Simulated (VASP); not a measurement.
# Mg3Ti (Pmm2) in VASP: reference runs, part 2 of 2

VASP 6.6.1. Earlier steps stand in the parts before.

### Step 5. Equation of state, PBE, 20.35 Å³/atom (volume scaled by 0.96)

INCAR reads:

```
SYSTEM = Mg3Ti
PREC = Accurate
ENCUT = 520
EDIFF = 1E-7
ISMEAR = -1
SIGMA = 0.05
LREAL = .FALSE.
LASPH = .TRUE.
NELM = 100
ALGO = Normal
ISIF = 2
LWAVE = .FALSE.
LCHARG = .FALSE.
GGA = PE
NBANDS = 17
```

KPOINTS reads:

```
Automatic mesh
0
G
  9 5 5
  0 0 0
```

POSCAR reads:

```
Mg3Ti
1.0
    3.0259475127      0.0000000000      0.0000000000
    0.0000000000      4.9813281476      0.0000000000
    0.0000000000      0.0000000000      5.4006463488
Ti Mg
1 3
Direct
    0.5000000000      0.0000000000      0.1672950000
    0.5000000000      0.5000000000      0.8459570000
    0.0000000000      0.5000000000      0.3230030000
    0.0000000000      0.0000000000      0.6637450000
```

Potentials or basis: VASP PAW PBE potentials, release 64 (Ti_sv, Mg).

The run is started by

```console
cat potpaw_PBE.64/Ti_sv/POTCAR potpaw_PBE.64/Mg/POTCAR > POTCAR
mpirun -np 1 vasp_std > vasp.out
```

OUTCAR:

```text
SYSTEM = Mg3Ti
   PREC = Accurate
   ENCUT = 520
   EDIFF = 1E-7
   ISMEAR = -1
   LREAL = .FALSE.
   LASPH = .TRUE.
   NELM = 100
   ISIF = 2
   GGA = PE

 Found     45 irreducible k-points:

 Following reciprocal coordinates:
            Coordinates               Weight
  0.000000  0.000000  0.000000      1.000000
  0.111111  0.000000  0.000000      2.000000
[... 201 lines left out ...]

  FORCE on cell =-STRESS in cart. coord.  units (eV):
  Direction    XX          YY          ZZ          XY          YZ          ZX
  --------------------------------------------------------------------------------------
  -------------------------------------------------------------------------------------
  Total        0.8997579      0.4040645      1.2335230      0.0000000      0.0000000      0.0000000
  in kB       17.7085895      7.9525970     24.2775892      0.0000000      0.0000000      0.0000000
  external PRESSURE =      16.6462586 kB  Pullay stress =       0.0000000 kB

 VOLUME and BASIS-vectors are now :
 -----------------------------------------------------------------------------
  energy-cutoff  :      520.00
  volume of cell :       81.41
      direct lattice vectors                 reciprocal lattice vectors
     3.025947513  0.000000000  0.000000000     0.330474999  0.000000000  0.000000000
     0.000000000  4.981328148  0.000000000     0.000000000  0.200749674  0.000000000
     0.000000000  0.000000000  5.400646349     0.000000000  0.000000000  0.185163022

 POSITION                                       TOTAL-FORCE (eV/Angst)
 -----------------------------------------------------------------------------------
      1.51297      0.00000      0.90350         0.000000      0.000000     -0.023849
      1.51297      2.49066      4.56871         0.000000      0.000000     -0.011139
      0.00000      2.49066      1.74442         0.000000      0.000000      0.076699
      0.00000      0.00000      3.58465         0.000000      0.000000     -0.041711
 -----------------------------------------------------------------------------------
    total drift:                                0.000000      0.000000     -0.000331

  FREE ENERGIE OF THE ION-ELECTRON SYSTEM (eV)
  ---------------------------------------------------
  free  energy   TOTEN  =       -11.5833665967 eV

  energy  without entropy=      -11.5332431389  energy(sigma->0) =      -11.55830487
```

OSZICAR:

```text
N       E                     dE             d eps       ncg     rms          rms(c)
DAV:   1     0.107736535804E+03    0.10774E+03   -0.84370E+03  1530   0.957E+02
DAV:   2    -0.133031161781E+01   -0.10907E+03   -0.10634E+03  1600   0.255E+02
DAV:   3    -0.128313740463E+02   -0.11501E+02   -0.11333E+02  2845   0.632E+01
DAV:   4    -0.132288932670E+02   -0.39752E+00   -0.39685E+00  1655   0.126E+01
DAV:   5    -0.132434529690E+02   -0.14560E-01   -0.14556E-01  2402   0.207E+00    0.805E+00
DAV:   6    -0.133513369155E+02   -0.10788E+00   -0.19253E+01  1852   0.300E+01    0.102E+01
DAV:   7    -0.117030533709E+02    0.16483E+01   -0.86855E+00  1891   0.207E+01    0.224E+00
DAV:   8    -0.116266453003E+02    0.76408E-01   -0.99762E-01  1703   0.772E+00    0.175E+00
DAV:   9    -0.115836717758E+02    0.42974E-01   -0.18835E-01  1772   0.348E+00    0.332E-01
DAV:  10    -0.115841706553E+02   -0.49888E-03   -0.10619E-02  1772   0.719E-01    0.199E-01
DAV:  11    -0.115833821863E+02    0.78847E-03   -0.40322E-03  1677   0.466E-01    0.366E-02
DAV:  12    -0.115833681142E+02    0.14072E-04   -0.23556E-04  1767   0.968E-02    0.128E-02
DAV:  13    -0.115833672314E+02    0.88275E-06   -0.16201E-05  1787   0.262E-02    0.917E-03
DAV:  14    -0.115833668419E+02    0.38953E-06   -0.17374E-06  1851   0.114E-02    0.447E-03
DAV:  15    -0.115833664948E+02    0.34710E-06   -0.12983E-06  1682   0.809E-03    0.723E-04
DAV:  16    -0.115833666026E+02   -0.10780E-06   -0.31179E-08   828   0.143E-03    0.141E-04
DAV:  17    -0.115833665967E+02    0.59217E-08   -0.44692E-09   806   0.595E-04
   1 F= -.11583367E+02 E0= -.11558305E+02  d E =-.501235E-01
```

Run time: 48 s. Hardware: 1 thread of Intel Xeon Platinum 8488C (Sapphire Rapids), shared host; peak memory 0.21 GiB.

What came out:

```yaml
Free_energy: -11.5834 eV
Pressure: 1.7 GPa
Largest_force: 0.077 eV/Å
Band_gap_on_the_k_mesh: none (metal or under the smearing width)
```

### Step 6. Equation of state, PBE, 20.78 Å³/atom (volume scaled by 0.98)

INCAR reads:

```
  ALGO = Normal
  EDIFF = 1E-7
  ENCUT = 520
  GGA = PE
  ISIF = 2
  ISMEAR = -1
  LASPH = True
  LCHARG = False
  LREAL = False
  LWAVE = False
  NBANDS = 17
  NELM = 100
  PREC = Accurate
  SIGMA = 0.05
```

KPOINTS reads:

```
k-points
0
Gamma
  9 5 5
```

POSCAR reads:

```
Mg3Ti
1.0
    3.0468167757      0.0000000000      0.0000000000
    0.0000000000      5.0156832205      0.0000000000
    0.0000000000      0.0000000000      5.4378933627
Ti Mg
1 3
Direct
    0.5000000000      0.0000000000      0.1672950000
    0.5000000000      0.5000000000      0.8459570000
    0.0000000000      0.5000000000      0.3230030000
    0.0000000000      0.0000000000      0.6637450000
```

Potentials or basis: VASP PAW PBE potentials, release 64 (Ti_sv, Mg).

The run is started by

```console
cat potpaw_PBE.64/Ti_sv/POTCAR potpaw_PBE.64/Mg/POTCAR > POTCAR
mpirun -np 1 vasp_std > vasp.out
```

Wall time 47 s (1 thread of Intel Xeon Platinum 8488C (Sapphire Rapids), shared host); peak memory 0.22 GiB.

The run converged. Its results:

| Property | Result |
| --- | --- |
| Free energy | -11.5950 eV |
| Pressure | 0.5 GPa |
| Largest force | 0.051 eV/Å |
| Band gap on the k mesh | none (metal or under the smearing width) |

### Step 7. Equation of state, PBE, 21.62 Å³/atom (volume scaled by 1.02)

INCAR reads:

```
PREC     = Accurate       # precision mode
ENCUT    = 520            # plane-wave cutoff, eV
EDIFF    = 1E-7           # SCF threshold, eV
ISMEAR   = -1             # smearing method
SIGMA    = 0.05           # smearing width, eV
LREAL    = False          # projectors in reciprocal space
LASPH    = True           # aspherical terms in the spheres
NELM     = 80             # most SCF steps
ALGO     = Normal         # electronic algorithm
ISIF     = 2              # what is computed and relaxed
LWAVE    = False          # write WAVECAR
LCHARG   = False          # write CHGCAR
GGA      = PE             # functional
NBANDS   = 17             # bands
```

KPOINTS reads:

```
Automatic mesh
0
Gamma
  9 5 5
```

POSCAR reads:

```
Mg3Ti
1.0
    3.0877185258      0.0000000000      0.0000000000
    0.0000000000      5.0830158620      0.0000000000
    0.0000000000      0.0000000000      5.5108939308
Ti Mg
1 3
Direct
    0.5000000000      0.0000000000      0.1672950000
    0.5000000000      0.5000000000      0.8459570000
    0.0000000000      0.5000000000      0.3230030000
    0.0000000000      0.0000000000      0.6637450000
```

The run is started by

```console
cat potpaw_PBE.64/Ti_sv/POTCAR potpaw_PBE.64/Mg/POTCAR > POTCAR
mpirun -np 1 vasp_std > vasp.out
```

Run time: 52 s. Hardware: 1 thread of Intel Xeon Platinum 8488C (Sapphire Rapids), shared host; peak memory 0.22 GiB.

It converged, with:

* Free energy: -11.5847 eV
* Pressure: -1.5 GPa
* Largest force: 0.053 eV/Å
* Band gap on the k mesh: none (metal or under the smearing width)

### Step 8. Equation of state, PBE, 22.05 Å³/atom (volume scaled by 1.04)

INCAR reads:

```
PREC = Accurate
ENCUT = 520
EDIFF = 1E-7
ISMEAR = -1
SIGMA = 0.05
LREAL = False
LASPH = True
NELM = 60
ALGO = Normal
ISIF = 2
LWAVE = False
LCHARG = False
GGA = PE
NBANDS = 17
```

KPOINTS is that of step 7.

POSCAR reads:

```
Mg3Ti
1.0
    3.1077692079      0.0000000000      0.0000000000
    0.0000000000      5.1160233834      0.0000000000
    0.0000000000      0.0000000000      5.5466799591
Ti Mg
1 3
Direct
    0.5000000000      0.0000000000      0.1672950000
    0.5000000000      0.5000000000      0.8459570000
    0.0000000000      0.5000000000      0.3230030000
    0.0000000000      0.0000000000      0.6637450000
```

The run is started by

```console
cat potpaw_PBE.64/Ti_sv/POTCAR potpaw_PBE.64/Mg/POTCAR > POTCAR
mpirun -np 1 vasp_std > vasp.out
```

Wall time 52 s (1 thread of Intel Xeon Platinum 8488C (Sapphire Rapids), shared host); peak memory 0.23 GiB.

The run converged. Its results:

* Free energy: -11.5648 eV
* Pressure: -2.3 GPa
* Largest force: 0.071 eV/Å
* Band gap on the k mesh: none (metal or under the smearing width)

### Step 9. Equation of state, PBE, 22.47 Å³/atom (volume scaled by 1.06)

INCAR reads:

```
SYSTEM = Mg3Ti
ALGO     = Normal         ! electronic algorithm
EDIFF    = 1E-7           ! SCF threshold, eV
ENCUT    = 520            ! plane-wave cutoff, eV
GGA      = PE             ! functional
ISIF     = 2              ! what is computed and relaxed
ISMEAR   = -1             ! smearing method
LASPH    = .True.         ! aspherical terms in the spheres
LCHARG   = .False.        ! write CHGCAR
LREAL    = .False.        ! projectors in reciprocal space
LWAVE    = .False.        ! write WAVECAR
NBANDS   = 17             ! bands
NELM     = 80             ! most SCF steps
PREC     = Accurate       ! precision mode
SIGMA    = 0.05           ! smearing width, eV
```

KPOINTS reads:

```
k-points
0
Gamma
  9 5 5
  0 0 0
```

POSCAR reads:

```
Mg3Ti
1.0
    3.1275644499      0.0000000000      0.0000000000
    0.0000000000      5.1486103982      0.0000000000
    0.0000000000      0.0000000000      5.5820100833
Ti Mg
1 3
Direct
    0.5000000000      0.0000000000      0.1672950000
    0.5000000000      0.5000000000      0.8459570000
    0.0000000000      0.5000000000      0.3230030000
    0.0000000000      0.0000000000      0.6637450000
```

Potentials or basis: VASP PAW PBE potentials, release 64 (Ti_sv, Mg).

The run is started by

```console
cat potpaw_PBE.64/Ti_sv/POTCAR potpaw_PBE.64/Mg/POTCAR > POTCAR
mpirun -np 1 vasp_std > vasp.out
```

It took 50 s on 1 thread of Intel Xeon Platinum 8488C (Sapphire Rapids), shared host; peak memory 0.23 GiB.

Results (log left out):

- Free energy: -11.5363 eV
- Pressure: -3.1 GPa
- Largest force: 0.088 eV/Å
- Band gap on the k mesh: none (metal or under the smearing width)

### Step 10. Equation of state, PBE

No new run: the results of the series are fitted here.

Results:

```
Equilibrium volume                        : 20.99 Å³/atom
Bulk modulus at fixed shape and positions : 51 GPa
Pressure derivative of the bulk modulus   : 3.9
```

Energy against volume, from the lowest point:
```csv
volume (Å³/atom),energy (meV/atom)
19.927,9.02
20.351,2.92
20.775,0.02
21.199,0.00
21.623,2.60
22.047,7.57
22.471,14.69
```

Caveat: the cell was scaled at fixed shape and fractional positions, which overstates the stiffness of a crystal with free parameters, most of all of layers and chains.

### Step 11. The runs side by side

```tsv
task	cell	gap on the mesh (eV)	pressure (GPa)	largest force (eV/Å)
single point	as given	none	-0.5	0.04
single point	atoms moved at random, drawn with an rms of 0.05 Å	none	-0.5	0.19
equation of state	as given	-	-	-
```

Alike in all rows: level PBE; potentials or basis VASP PAW PBE potentials, release 64 (Ti_sv, Mg); no spin polarisation; k mesh 9 × 5 × 5; cutoff (eV) 520; smearing fermi-dirac 0.05 eV.

Caveats: the cell was scaled at fixed shape and fractional positions, which overstates the stiffness of a crystal with free parameters, most of all of layers and chains (some runs).

Total energies depend on the potentials used, so only differences within one code and one set of settings carry meaning.
